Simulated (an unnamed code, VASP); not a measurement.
**TiO2 (amorphous TiO2) in two plane-wave programs**

One calculation is typed for both programs; each brings its own data sets. How far apart do they land? The cell is taken from a series of runs on this material, whose earlier steps may have relaxed, scaled, displaced or heated it; both programs get it as it stands.

Method: plane waves, with VASP 6.6.1 beside it; LDA, in the unnamed code.

### Step 1. The structure

The cell holds 84 atoms: 28 Ti and 56 O. Cell: a = 10.458 Å, b = 10.458 Å, c = 10.458 Å, α = 90.0°, β = 90.0°, γ = 90.0°. As first built, before any earlier steps moved the atoms or strained the cell (in the runner's words): 84 atoms (28 Ti, 56 O) placed at random at 3.55 g/cm^3, melted at 5000 K for 10 ps at fixed volume with the Morse and Coulomb pair potential with partial charges (Pedone, Malavasi, Menziani, Cormack and Segre, J. Phys. Chem. B 110, 11780 (2006)). Quenched from 5000 K to 300 K at 10 K/ps and fixed volume, held 10 ps at zero pressure. The cell carries charge +1.

### Step 2. The unnamed code: single point, LDA

The unnamed code runs on its default PAW (the set named soft_2) files.

A single point takes one fixed geometry, so differences don't come from the geometry; what else differs is listed under the comparison.

Input file input.yaml:

```yaml
crystal:
  lattice:
    - [10.45772, 0.0, 0.0]
    - [0.0, 10.45772, 0.0]
    - [0.0, 0.0, 10.45772]
  atoms:
    - { symbol: Ti, position: [0.17707, 0.88488, 0.38261] }
    - { symbol: Ti, position: [0.37417, 0.20318, 0.55981] }
    - { symbol: Ti, position: [0.35279, 0.10525, 0.22037] }
    - { symbol: Ti, position: [0.65201, 0.88282, 0.91442] }
    - { symbol: Ti, position: [0.8173, 0.26195, 0.24623] }
    - { symbol: Ti, position: [0.05058, 0.68626, 0.70939] }
    - { symbol: Ti, position: [0.14228, 0.639, 0.15563] }
    - { symbol: Ti, position: [0.06324, 0.13368, 0.53262] }
    - { symbol: Ti, position: [0.87, 0.41694, 0.84169] }
    - { symbol: Ti, position: [0.23017, 0.35298, 0.33986] }
    - { symbol: Ti, position: [0.12163, 0.89888, 0.96431] }
    - { symbol: Ti, position: [0.36091, 0.43684, 0.93503] }
    - { symbol: Ti, position: [0.26466, 0.51771, 0.62162] }
    - { symbol: Ti, position: [0.09702, 0.2504, 0.04462] }
    - { symbol: Ti, position: [0.45047, 0.63376, 0.37429] }
    - { symbol: Ti, position: [0.8716, 0.68408, 0.94914] }
    - { symbol: Ti, position: [0.58637, 0.19684, 0.84038] }
    - { symbol: Ti, position: [0.54419, 0.96707, 0.41719] }
    - { symbol: Ti, position: [0.94158, 0.41826, 0.51136] }
    - { symbol: Ti, position: [0.64038, 0.42544, 0.01458] }
    - { symbol: Ti, position: [0.29729, 0.12316, 0.89346] }
    - { symbol: Ti, position: [0.39754, 0.69528, 0.04657] }
    - { symbol: Ti, position: [0.88064, 0.73677, 0.45165] }
    - { symbol: Ti, position: [0.86317, 0.9323, 0.17097] }
    - { symbol: Ti, position: [0.75799, 0.04116, 0.63269] }
    - { symbol: Ti, position: [0.64274, 0.71239, 0.68374] }
    - { symbol: Ti, position: [0.31979, 0.84336, 0.69212] }
    - { symbol: Ti, position: [0.64448, 0.42085, 0.51669] }
    - { symbol: O, position: [0.70276, 0.00679, 0.47444] }
    - { symbol: O, position: [0.74292, 0.75038, 0.5464] }
    - { symbol: O, position: [0.96273, 0.28556, 0.16543] }
    - { symbol: O, position: [0.99332, 0.33776, 0.91914] }
    - { symbol: O, position: [0.37039, 0.091, 0.03912] }
    - { symbol: O, position: [0.62667, 0.05765, 0.92868] }
    - { symbol: O, position: [0.58337, 0.5235, 0.39354] }
    - { symbol: O, position: [0.51118, 0.05819, 0.27407] }
    - { symbol: O, position: [0.08533, 0.53025, 0.617] }
    - { symbol: O, position: [0.14591, 0.48647, 0.24784] }
    - { symbol: O, position: [0.06309, 0.01034, 0.41179] }
    - { symbol: O, position: [0.71474, 0.71499, 0.84467] }
    - { symbol: O, position: [0.22372, 0.70109, 0.72976] }
    - { symbol: O, position: [0.41834, 0.17272, 0.77033] }
    - { symbol: O, position: [0.93397, 0.58861, 0.80794] }
    - { symbol: O, position: [0.33348, 0.20293, 0.38014] }
    - { symbol: O, position: [0.27494, 0.96282, 0.26533] }
    - { symbol: O, position: [0.12676, 0.74252, 0.29715] }
    - { symbol: O, position: [0.48041, 0.78369, 0.69785] }
    - { symbol: O, position: [0.25699, 0.94924, 0.82866] }
    - { symbol: O, position: [0.44854, 0.04741, 0.53721] }
    - { symbol: O, position: [0.99102, 0.65135, 0.0778] }
    - { symbol: O, position: [0.01278, 0.80206, 0.8645] }
    - { symbol: O, position: [0.7949, 0.34071, 0.41907] }
    - { symbol: O, position: [0.86857, 0.39015, 0.6624] }
    - { symbol: O, position: [0.27578, 0.37478, 0.52754] }
    - { symbol: O, position: [0.90456, 0.56856, 0.43428] }
    - { symbol: O, position: [0.12054, 0.09577, 0.9666] }
    - { symbol: O, position: [0.80649, 0.09006, 0.21842] }
    - { symbol: O, position: [0.24451, 0.29804, 0.94325] }
    - { symbol: O, position: [0.22749, 0.78503, 0.04075] }
    - { symbol: O, position: [0.51979, 0.31393, 0.54806] }
    - { symbol: O, position: [0.34696, 0.62099, 0.5113] }
    - { symbol: O, position: [0.00265, 0.77728, 0.57317] }
    - { symbol: O, position: [0.79056, 0.52623, 0.98149] }
    - { symbol: O, position: [0.39446, 0.69053, 0.21189] }
    - { symbol: O, position: [0.21422, 0.24168, 0.18726] }
    - { symbol: O, position: [0.50113, 0.32001, 0.95784] }
    - { symbol: O, position: [0.50605, 0.81643, 0.97719] }
    - { symbol: O, position: [0.21042, 0.1446, 0.61711] }
    - { symbol: O, position: [0.63828, 0.54254, 0.64577] }
    - { symbol: O, position: [0.92737, 0.09156, 0.62769] }
    - { symbol: O, position: [0.26066, 0.87152, 0.53485] }
    - { symbol: O, position: [0.67407, 0.17632, 0.69251] }
    - { symbol: O, position: [0.50527, 0.55008, 0.00341] }
    - { symbol: O, position: [0.35491, 0.46605, 0.30718] }
    - { symbol: O, position: [0.2662, 0.55673, 0.02605] }
    - { symbol: O, position: [0.85849, 0.82758, 0.304] }
    - { symbol: O, position: [0.78601, 0.84517, 0.03025] }
    - { symbol: O, position: [0.69933, 0.91488, 0.73708] }
    - { symbol: O, position: [0.69372, 0.34544, 0.15656] }
    - { symbol: O, position: [0.34817, 0.47515, 0.77102] }
    - { symbol: O, position: [0.01902, 0.9309, 0.10391] }
    - { symbol: O, position: [0.51432, 0.79533, 0.40606] }
    - { symbol: O, position: [0.7163, 0.32956, 0.87997] }
    - { symbol: O, position: [0.05633, 0.29622, 0.44884] }
total_charge: 1
kpoints:
  mp_grid: { grid: [1, 1, 1] }
hamiltonian:
  xc: lda
scf:
  occupations: { method: fermi_dirac, width: 0.01 }
  lower_state_search: "off"
output:
  forces: true
  stress: true
  populations: true
  dos:
    method: { smearing: { sigma: 0.08 } }
    de: 0.1
    projected: { site_lists: { O: [O], Ti: [Ti] } }
  eigenvalues: true
  write_density: true
  write_potential: true
  volumetric_format: npy
magnetization:
  spin_polarized: true
  initial_magnetization: 1
```

Run with:

```bash
$ dft run input.yaml --threads 4 --pin off --max-ram 8192MiB --backend cpu --events-out ev --progress --plain --runs-dir out
```

Numbers of over 12 decimals in the logs are rounded to 6 here.

What it wrote:

```text
Engine: dft, x86_64-unknown-linux-gnu
Pseudopotentials: kind: paw
Pseudopotential: Ti, paw, valence charge 12, recommended cutoff 420 eV (normal), Ti.paw
Pseudopotential: O, paw, valence charge 6, recommended cutoff 420 eV (normal), O.paw
Functional definition: SPW92
  exchange = slater_x
  correlation = pw_c
Crystal: 84 atoms, lattice volume = 1143.697 Å³
Basis set: ecut = 420 eV, 22335 PW (Γ)
Bands: 420, of which v1, the nominal top of the filled ones, is band 336 counted from 1 (335 counted from 0)
Symmetry: 1 space group operations
Space group: P1 (ITA 1), of the structure as read, at distance tolerance 1.0e-4 Å
Magnetic group: BNS 1.1 (UNI 1), of the structure as read, at distance tolerance 1.0e-4 Å
k-points: 1
Non-local potential: Ti, projectors of the file, l = 0: 3, l = 1: 2, l = 2: 3, l = 3: 1
Non-local potential: O, projectors of the file, l = 0: 2, l = 1: 2, l = 2: 1
PAW form: soft (Blöchl's): semilocal exchange-correlation on the pseudo side does not see the compensation charge
PAW frozen core: Ti, regenerated for the run's functional, and the local potential with it (the file was generated under x = pbe(κ = 0.804, μ = 0.219515), c = pbe(β = 0.066725))
PAW frozen core: O, regenerated for the run's functional, and the local potential with it (the file was generated under x = pbe(κ = 0.804, μ = 0.219515), c = pbe(β = 0.066725))
PAW one-centre angular grid: Ti, 590 points (default); XC on 64 Gauss nodes
PAW one-centre angular grid: O, 110 points (default); XC on 64 Gauss nodes
Initial density: superposition of atomic densities (chi_scale 0.1, normalization cell, long waves kept (reshape's long-wave potential 0.21 eV rms))
Starting moments: Σ|m| = 1 μB on 84 of 84 sites
Initial wavefunctions: pseudopotential atomic-orbital guess
Functional: x = slater, c = lda
SCF iter   1: F=—  HF=-99830.146793 eV  |F-HF|=—  |Δ(HF+E_count)|=         —  Δρ=3.21e-2 (↑2.82e-2 ↓3.21e-2)  dr2=5.52e1  dr2_m=3.81e-1  M=1.000 μB ∫|m|=1.077 μB  β_m=1.00  ethr=3.10e-3  ⟨swp⟩=5.0  Hψ=3056  notcnv=0  defer=104
preconditioner: auto → Resta (q_TF=auto, 2.496 Å⁻¹)  ε∞=7.0  [insulator: Δε(μ)=0.654 eV  Ē_g=9.499 eV  σ=0.010 eV  W_gap=1.00  n_scr=304 (ndim 8)  ℏωp=23.2 eV  f_vac=0.058  D(μ)=0.00/eV (n_scr^D=0)  ε∞_Penn≈7.0]
spin=Collinear: Resta preconditioning applied to the charge; magnetization (m = ρ↑ − ρ↓) channel mixes plain (no charge-response kernel on spin).
SCF iter   2: F=—  HF=-99822.043405 eV  |F-HF|=—  |Δ(HF+E_count)|=         —  Δρ=2.03e-2 (↑2.03e-2 ↓2.03e-2)  dr2=2.56e1  dr2_m=4.99e-2  M=1.000 μB ∫|m|=1.205 μB  β_m=0.30  ethr=3.10e-3  ⟨swp⟩=2.5  Hψ=1201  notcnv=0  defer=155
Mixer restart at iter 2: flushing history
SCF iter   3: F=—  HF=-99818.447807 eV  |F-HF|=—  |Δ(HF+E_count)|=    3.60e0  Δρ=1.52e-2 (↑1.51e-2 ↓1.52e-2)  dr2=1.48e1  dr2_m=2.98e-2  M=1.000 μB ∫|m|=1.150 μB  β_m=0.30  ethr=3.10e-3  ⟨swp⟩=2.0  Hψ=976  notcnv=0  defer=152
SCF iter   4: F=—  HF=-99813.953923 eV  |F-HF|=—  |Δ(HF+E_count)|=    4.49e0  Δρ=5.70e-3 (↑5.66e-3 ↓5.70e-3)  dr2=1.43e0  dr2_m=1.38e-2  M=1.000 μB ∫|m|=1.171 μB  β_m=0.30  ethr=2.20e-3  ⟨swp⟩=4.0  Hψ=1333  notcnv=0  defer=152
SCF iter   5: F=—  HF=-99813.744699 eV  |F-HF|=—  |Δ(HF+E_count)|=   2.09e-1  Δρ=3.51e-3 (↑3.48e-3 ↓3.51e-3)  dr2=5.57e-1  dr2_m=1.12e-2  M=1.000 μB ∫|m|=1.158 μB  β_m=0.30  ethr=2.13e-4  ⟨swp⟩=2.0  Hψ=979  notcnv=0  defer=156
SCF iter   6: F=—  HF=-99813.709105 eV  |F-HF|=—  |Δ(HF+E_count)|=   3.56e-2  Δρ=1.82e-3 (↑1.82e-3 ↓1.77e-3)  dr2=1.49e-1  dr2_m=7.23e-3  M=1.000 μB ∫|m|=1.170 μB  β_m=0.30  ethr=8.30e-5  ⟨swp⟩=4.5  Hψ=1372  notcnv=0  defer=156
SCF iter   7: F=—  HF=-99813.725631 eV  |F-HF|=—  |Δ(HF+E_count)|=   1.65e-2  Δρ=1.32e-3 (↑1.29e-3 ↓1.32e-3)  dr2=6.04e-2  dr2_m=4.84e-3  M=1.000 μB ∫|m|=1.183 μB  β_m=0.30  ethr=2.22e-5  ⟨swp⟩=2.0  Hψ=697  notcnv=0  defer=156
SCF iter   8: F=—  HF=-99813.739932 eV  |F-HF|=—  |Δ(HF+E_count)|=   1.43e-2  Δρ=7.68e-4 (↑7.68e-4 ↓6.94e-4)  dr2=1.37e-2  dr2_m=3.06e-3  M=1.000 μB ∫|m|=1.193 μB  β_m=0.30  ethr=9.00e-6  ⟨swp⟩=4.5  Hψ=1330  notcnv=0  defer=156
SCF iter   9: F=—  HF=-99813.745069 eV  |F-HF|=—  |Δ(HF+E_count)|=   5.14e-3  Δρ=5.47e-4 (↑5.32e-4 ↓5.47e-4)  dr2=5.26e-3  dr2_m=2.02e-3  M=1.000 μB ∫|m|=1.201 μB  β_m=0.30  ethr=2.05e-6  ⟨swp⟩=2.5  Hψ=837  notcnv=0  defer=156
SCF iter  10: F=—  HF=-99813.747803 eV  |F-HF|=—  |Δ(HF+E_count)|=   2.73e-3  Δρ=4.15e-4 (↑3.82e-4 ↓4.15e-4)  dr2=1.65e-3  dr2_m=1.33e-3  M=1.000 μB ∫|m|=1.207 μB  β_m=0.30  ethr=7.85e-7  ⟨swp⟩=2.0  Hψ=1022  notcnv=0  defer=156
Mixer restart at iter 10: flushing history
spin-set hold released at iteration 10 (site moments contracting): the magnetisation degrees of freedom join the quasi-Newton model from the next iteration; the mixer history was flushed
[...]
k-point 0 ↓: bands = [... 332 lower, 4.5096, 4.5844, 4.6021, 5.3864, 7.3786, 7.4043, 7.4527, 7.4822, ... 80 higher]
--- Löwdin populations: 84 sites ---
  site symbol       q [e]    m [muB]
     0     Ti     10.7352    -0.0004
     1     Ti     10.6889    -0.0030
     2     Ti     10.6949    -0.0012
     3     Ti     10.6986     0.0000
     4     Ti     10.6745    -0.0000
     5     Ti     10.7101    -0.0003
     6     Ti     10.6993    -0.0132
     7     Ti     10.7311    -0.0003
     8     Ti     10.6941    -0.0002
     9     Ti     10.7133    -0.0751
    10     Ti     10.6885    -0.0003
    11     Ti     10.7197    -0.0005
    12     Ti     10.7349    -0.0007
    13     Ti     10.6605    -0.0016
    14     Ti     10.7145    -0.0161
    15     Ti     10.6817     0.0007
    16     Ti     10.7085    -0.0002
    17     Ti     10.7153    -0.0005
    18     Ti     10.7318    -0.0004
    19     Ti     10.6895    -0.0000
    20     Ti     10.7296    -0.0001
    21     Ti     10.7230    -0.0016
    22     Ti     10.7304    -0.0002
    23     Ti     10.6992    -0.0003
[...]
76      O      6.6535    -0.0000
    77      O      6.6576     0.0001
    78      O      6.5483     0.0005
    79      O      6.5572     0.0000
    80      O      6.5476     0.0007
    81      O      6.6076     0.0000
    82      O      6.6030     0.0005
    83      O      6.6669    -0.0006
  spilling = 0.003553 (of n_electrons = 671.000000)
```

The job ended after 22 s (4 threads of Intel Xeon 6975P-C (Granite Rapids), shared host; peak memory 2.6 GiB).

[end of part 1 of 2]

[Lines on the potential files, build, host, timing and source positions are cut from VASP's logs without a mark.]

[Logs are printed without paths, hosts, clocks, repeated set-up lines and the standing remarks that a program may print on its own settings, such as how far it seeks lower states.]

[Hosts, paths, dates, database ids (printed as entryN), source tags and the programs' standing remarks are cut or masked in the printed files.]

[VASP runs that did not converge can be left out without a line of their own.]
